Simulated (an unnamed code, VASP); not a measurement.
# Cross-check of Ge (Germanium) between VASP and the unnamed code

Wanted: the spread between two codes on one cell, functional and k mesh. The cell is taken from a series of runs on this material, whose earlier steps may have relaxed, scaled, displaced or heated it; both programs get it as it stands.

Method: plane waves, with VASP 6.6.1 beside it; PBEsol, in the unnamed code.

## Step 1: The starting structure

The structure is cubic, space group Fd-3m (No. 227). Conventional cell: a = 5.732 Å, b = 5.732 Å, c = 5.732 Å, α = 90.00°, β = 90.00°, γ = 90.00°. Nearest to Ge lie 4 Ge at 2.48 Å.

## Step 2: unnamed code: zone-centre phonons, PBEsol

The unnamed code runs on its default PAW (the set named soft_2) files.

Second derivatives magnify differences that forces hide, and they need a tight electronic threshold.

Input file input.yaml:

```yaml
crystal:
  lattice:
    - [0.0, 2.8659820768, 2.8659820768]
    - [2.8659820768, 0.0, 2.8659820768]
    - [2.8659820768, 2.8659820768, 0.0]
  atoms:
    - { symbol: Ge, position: [0.0, 0.0, 0.0] }
    - { symbol: Ge, position: [0.25, 0.25, 0.25] }
kpoints:
  mp_grid: { grid: [16, 16, 16] }
hamiltonian:
  xc: pbesol
scf:
  occupations: { method: methfessel_paxton, width: 0.2 }
  lower_state_search: "off"
output:
  eigenvalues: true
phonons:
  method: dfpt
  qmesh: [4, 4, 4]
  temperatures: { t_max: 1000, t_step: 50 }
  qpath:
    path:
      - [[0.0, 0.0, 0.0], [0.5, 0.0, 0.5], [0.625, 0.25, 0.625]]
      - [[0.375, 0.375, 0.75], [0.0, 0.0, 0.0], [0.5, 0.5, 0.5], [0.5, 0.25, 0.75], [0.5, 0.0, 0.5]]
    npoints: 10
```

Run with:

```console
> dft run input.yaml --threads 8 --pin off --max-ram 16384MiB --backend cpu --events-out ev --progress --plain --runs-dir out
```

Numbers of over 12 decimals in the logs are rounded to 6 here.

What it wrote:

```text
Engine: dft, aarch64-unknown-linux-gnu
Pseudopotentials: kind: paw
Pseudopotential: Ge, paw, valence charge 14, recommended cutoff 420 eV (normal), Ge.paw
Functional definition: PBEsol
  exchange = pbesol_x
  correlation = pbesol_c
Crystal: 2 atoms, lattice volume = 47.082 Å³
Basis set: ecut = 420 eV, 941 PW (Γ), exchange–correlation on 64×64×64 points (8 copies of the dense FFT grid, shifted against one another)
Bands: 18, of which v1, the nominal top of the filled ones, is band 14 counted from 1 (13 counted from 0)
Symmetry: 48 space group operations
k-points: 145 of 4096
Non-local potential: Ge, projectors of the file, l = 0: 2, l = 1: 2, l = 2: 3, l = 3: 1
PAW form: soft (Blöchl's): semilocal exchange-correlation on the pseudo side does not see the compensation charge
PAW frozen core: Ge, regenerated for the run's functional, and the local potential with it (the file was generated under x = pbe(κ = 0.804, μ = 0.219515), c = pbe(β = 0.066725))
PAW one-centre angular grid: Ge, 590 points (default); XC on 64 Gauss nodes
Initial density: superposition of atomic densities (neutral atoms: chi_scale 0, normalization atom), corrected by the library's trained network
Initial wavefunctions: pseudopotential atomic-orbital guess
Functional: x = pbesol(κ = 0.804, μ = 0.123457), c = pbesol(β = 0.046)
SCF iter   1: F=—  HF=-8506.987223 eV  |F-HF|=—  |Δ(HF+E_count)|=         —  Δρ=2.87e-3  dr2=5.00e-3  ethr=1.77e-3  ⟨swp⟩=5.0  Hψ=11100  notcnv=0
preconditioner: auto → Kerker (q_TF=auto, 2.502 Å⁻¹)  [metal: Δε(μ)=0.084 eV  Ē_g=23.191 eV  σ=0.200 eV  W_gap=0.33  n_scr=14 (ndim 8)  ℏωp=28.6 eV  f_vac=0.086  D(μ)=0.08/eV (n_scr^D=0)]
SCF iter   2: F=—  HF=-8506.985961 eV  |F-HF|=—  |Δ(HF+E_count)|=   1.26e-3  S|Δr|=    0.00e0  Δρ=1.94e-3  dr2=2.56e-3  ethr=1.79e-5  ⟨swp⟩=1.6  Hψ=4087  notcnv=0
SCF iter   3: F=—  HF=-8506.986007 eV  |F-HF|=—  |Δ(HF+E_count)|=   4.58e-5  S|Δr|=    0.00e0  Δρ=9.16e-4  dr2=2.67e-4  ethr=9.13e-6  ⟨swp⟩=2.0  Hψ=4643  notcnv=0
SCF iter   4: F=—  HF=-8506.985974 eV  |F-HF|=—  |Δ(HF+E_count)|=   3.22e-5  S|Δr|=    0.00e0  Δρ=4.04e-4  dr2=1.39e-4  ethr=9.54e-7  ⟨swp⟩=2.0  Hψ=4643  notcnv=0
SCF iter   5: F=—  HF=-8506.985926 eV  |F-HF|=—  |Δ(HF+E_count)|=   4.87e-5  S|Δr|=    0.00e0  Δρ=1.97e-4  dr2=1.27e-5  ethr=4.97e-7  ⟨swp⟩=2.0  Hψ=4643  notcnv=0
SCF iter   6: F=—  HF=-8506.985940 eV  |F-HF|=—  |Δ(HF+E_count)|=   1.46e-5  S|Δr|=    0.00e0  Δρ=4.84e-5  dr2=4.14e-7  ethr=4.53e-8  ⟨swp⟩=2.0  Hψ=3202  notcnv=0
SCF iter   7: F=—  HF=-8506.985940 eV  |F-HF|=—  |Δ(HF+E_count)|=   2.79e-9  S|Δr|=    0.00e0  Δρ=1.83e-5  dr2=6.32e-8  ethr=1.48e-9  ⟨swp⟩=2.0  Hψ=4587  notcnv=0
SCF iter   8: F=—  HF=-8506.985940 eV  |F-HF|=—  |Δ(HF+E_count)|=   5.92e-8  S|Δr|=    0.00e0  Δρ=4.43e-6  dr2=3.75e-9  ethr=2.26e-10  ⟨swp⟩=2.0  Hψ=4459  notcnv=0
SCF iter   9: F=—  HF=-8506.985940 eV  |F-HF|=—  |Δ(HF+E_count)|=   3.32e-9  S|Δr|=    0.00e0  Δρ=2.57e-7  dr2=1.31e-11  ethr=1.34e-11  ⟨swp⟩=2.0  Hψ=4643  notcnv=0
SCF iter  10: F=-8506.985940 eV  HF=-8506.985940 eV  |F-HF|=3.64e-12  |Δ(HF+E_count)|=  3.64e-12  S|Δr|=    0.00e0  Δρ=1.93e-8  dr2=1.07e-13  ethr=1.00e-12  ⟨swp⟩=5.0  Hψ=9868  notcnv=0
SCF 1 converged in 10 iterations: F = -8506.985940 eV  dr2 = 1.07e-13
  greatest PAW one-centre occupation: 0.998 electrons in one spin orbital (limit 2), on the Ge atom at site 1 (counted from 0), in its partial waves of l = 2
NSCF: frozen V_eff on 145 k-points
NSCF: frozen V_eff on 349 k-points
DFPT response loops at q = (0, 0, 0) (fractional): preconditioner auto → Kerker (q_TF=auto, 2.502 Å⁻¹) (partly filled bands, converged f_vac=0.070); β = 1.00, the filter's whole step (`scf.mixing.beta` (0.50) is not read by the response loops under this deck's `scf.mixing.preconditioner`; to damp them name `kerker` or `kerker_dos`, under which they read `scf.mixing.beta`, and type it under 1.00, their step now; both keys bind the ground state too); Broyden in place of MSR1
NSCF: frozen V_eff on 4352 k-points
DFPT response loops at q = (0, 0, 0.25) (fractional): mixed as the last ones told, above
NSCF: frozen V_eff on 2196 k-points
DFPT response loops at q = (0, 0, -0.5) (fractional): mixed as the last ones told, above
NSCF: frozen V_eff on 2320 k-points
DFPT response loops at q = (0, 0.25, 0.25) (fractional): mixed as the last ones told, above
NSCF: frozen V_eff on 8192 k-points
DFPT response loops at q = (0, 0.25, -0.5) (fractional): mixed as the last ones told, above
NSCF: frozen V_eff on 4352 k-points
DFPT response loops at q = (0, 0.25, -0.25) (fractional): mixed as the last ones told, above
NSCF: frozen V_eff on 1242 k-points
DFPT response loops at q = (0, -0.5, -0.5) (fractional): mixed as the last ones told, above
NSCF: frozen V_eff on 2320 k-points
DFPT response loops at q = (0.25, -0.5, -0.25) (fractional): mixed as the last ones told, above
SCF converged after 10 iterations
Stability not checked: this state was not tested for a lower state beside it, because cold or Methfessel-Paxton smearing, or corrected tetrahedra, fill the levels in a way that the test cannot read (fill_not_monotonic; see scf.lower_state_search)
Free energy (F): -8506.985940 eV
Harris-Foulkes:  -8506.985940 eV  (|F-HF|=3.64e-12)
Internal energy: -8506.985951 eV  (E = F + TS)
E sigma→0 (E₀):  -8506.985943 eV
Entropy (-TS):   0.000011 eV (0.005 meV/atom)
Fermi energy:    7.919503 eV
Step filling:    the computed levels leave a gap of 0.0000 eV = 0.0 smearing widths at the electron count; against every level under it full and every level over it empty, smearing changes F+E_penalty+E_count by -0.023 meV and its σ→0 estimate by -0.026 meV
--- Per-component energies (eV) ---
  E_band       = -314.878479
  E_kinetic    = 222.160994
  E_local      = -5000.027595  (includes V_loc(G=0)·N_el)
  E_nonlocal   = 839.772886
  E_hartree    = 2189.011472
  E_xc         = -149.479762
  E_vxc        = -128.856075  (∫ρ·V_xc dr)
  E_paw        = -3957.884362  (= ΣΔE_a)
  E_vpaw       = -625.952237  (= ΣTr[D̂ρ^β])
  E_aug_tail   = 0.000601  (compensation charges beyond the density's cutoff)
  E_ewald      = -2652.376059
  E_core_change = 1.835872  (= ΣΔE_core)
  E_smearing   = 0.000011  (= −TS)
  E_closure    = -0.000000  (closes the sum)
  Σ components = -8506.985940   (vs F -8506.985940, Δ=0.00e0)
--- Band table (eV; the first three rows and the last of 145) ---
  k-point 0: bands = [... 10 lower, -4.5696, 7.5667, 7.9331, 7.9331, 7.9331, 10.4421, 10.4421, 10.4421]
  k-point 1: bands = [... 10 lower, -4.5234, 6.6536, 7.8396, 7.8396, 8.5433, 10.5672, 10.5672, 10.6202]
  k-point 2: bands = [... 10 lower, -4.3859, 5.4969, 7.6135, 7.6135, 8.7606, 10.8716, 10.8716, 11.2614]
  k-point 144: bands = [... 10 lower, -0.7356, -0.7356, 4.1788, 4.1788, 12.0579, 12.0579, 12.5394, 12.5394]
--- Phonons (Γ-DFPT): 1 representative perturbation + reference (Σ response iterations 3) ---
  ASR residual: 2.343e-5 → 0.000e0 eV/Å²; symmetrization residual: 3.039e-12 eV/Å²
  ASR residual per site (eV/Å²): 2.34e-5 2.34e-5
  Γ frequencies (cm⁻¹): 0.00 0.00 0.00 272.44 272.44 272.44
--- Phonons (arbitrary-q DFPT): 8 irreducible q on the 4×4×4 mesh ---
  q = [0.0000, 0.0000, 0.0000] (star 1, of the zone-centre solve; hermiticity 6.72e-14, symmetrization 3.07e-13): -0.00 -0.00 0.00 272.44 272.44 272.44
  q = [0.0000, 0.0000, 0.2500] (star 8, 1 solved perturbation on 2176 of 4096 k-point pairs; hermiticity 4.23e-7, symmetrization 7.44e-13): 50.71 50.71 124.06 263.69 268.01 268.01
  q = [0.0000, 0.0000, -0.5000] (star 4, 1 solved perturbation on 1098 of 4096 k-point pairs; hermiticity 3.47e-13, symmetrization 2.55e-13): 59.66 59.66 208.79 219.74 264.90 264.90
  q = [0.0000, 0.2500, 0.2500] (star 6, 2 solved perturbations in 1808 linear systems a pass and spin channel, the states on 1160 of 4096 k-point pairs; hermiticity 2.20e-7, symmetrization 6.01e-13): 67.30 67.30 127.59 255.33 255.33 269.71
  q = [0.0000, 0.2500, -0.5000] (star 24, 2 solved perturbations in 6272 linear systems a pass and spin channel, the states on 4096 of 4096 k-point pairs; hermiticity 3.18e-7, symmetrization 4.26e-13): 74.18 100.66 171.11 222.24 252.67 260.10
  q = [0.0000, 0.2500, -0.2500] (star 12, 2 solved perturbations in 3336 linear systems a pass and spin channel, the states on 2176 of 4096 k-point pairs; hermiticity 1.77e-7, symmetrization 4.64e-13): 72.31 99.66 151.92 224.17 256.94 264.62
  q = [0.0000, -0.5000, -0.5000] (star 3, 2 solved perturbations in 970 linear systems a pass and spin channel, the states on 621 of 4096 k-point pairs; hermiticity 1.81e-13, symmetrization 1.21e-13): 74.62 74.62 222.52 222.52 249.43 249.43
  q = [0.2500, -0.5000, -0.2500] (star 6, 2 solved perturbations in 1749 linear systems a pass and spin channel, the states on 1160 of 4096 k-point pairs; hermiticity 9.62e-8, symmetrization 8.63e-13): 102.46 102.46 189.53 189.53 251.74 251.74
  sum rule: each row above includes the acoustic sum rule's correction from the zone centre's row sums; it moved no ω² by more than (0.30 cm⁻¹)²
  mesh force constants: q→R imaginary residual 2.03e-18; ASR residual 2.343e-5 → 0.000e0 eV/Å²; symmetrization residual 7.105e-15 eV/Å²
  interpolated dispersion: 62 rows × 6 modes
  density of states and harmonic sums: on the 20×20×20 q-mesh, interpolated from the force constants of a 4×4×4 supercell (no non-analytic term)
  largest difference from the sums on the solved wave vectors: F 1.16e-2 eV, S 1.56e-5 and C_V 4.01e-6 eV/K
  zero-point energy: 0.066126 eV/cell   skipped modes (ω ≤ 0): 3   left out of the sums: 6.25e-5 of the cell's modes: C_V's classical limit lies that fraction below 3 k_B per atom; for a crystal, a wire or a layer, F and S can be off by more, and a phonons.interpolated_qmesh denser along its periods is the remedy for the sampling
```

Run time: 3.2 min. Hardware: 8 threads of Arm Neoverse V2, shared host; peak memory 7.5 GiB.

[end of part 1 of 2]

[Lines on the potential files, build, host, timing and source positions are cut from VASP's logs without a mark.]

[Logs are printed without paths, hosts, clocks, repeated set-up lines and the standing remarks that a program may print on its own settings, such as how far it seeks lower states.]

[Hosts, paths, dates, database ids (printed as entryN), source tags and the programs' standing remarks are cut or masked in the printed files.]

[VASP runs that did not converge can be left out without a line of their own.]
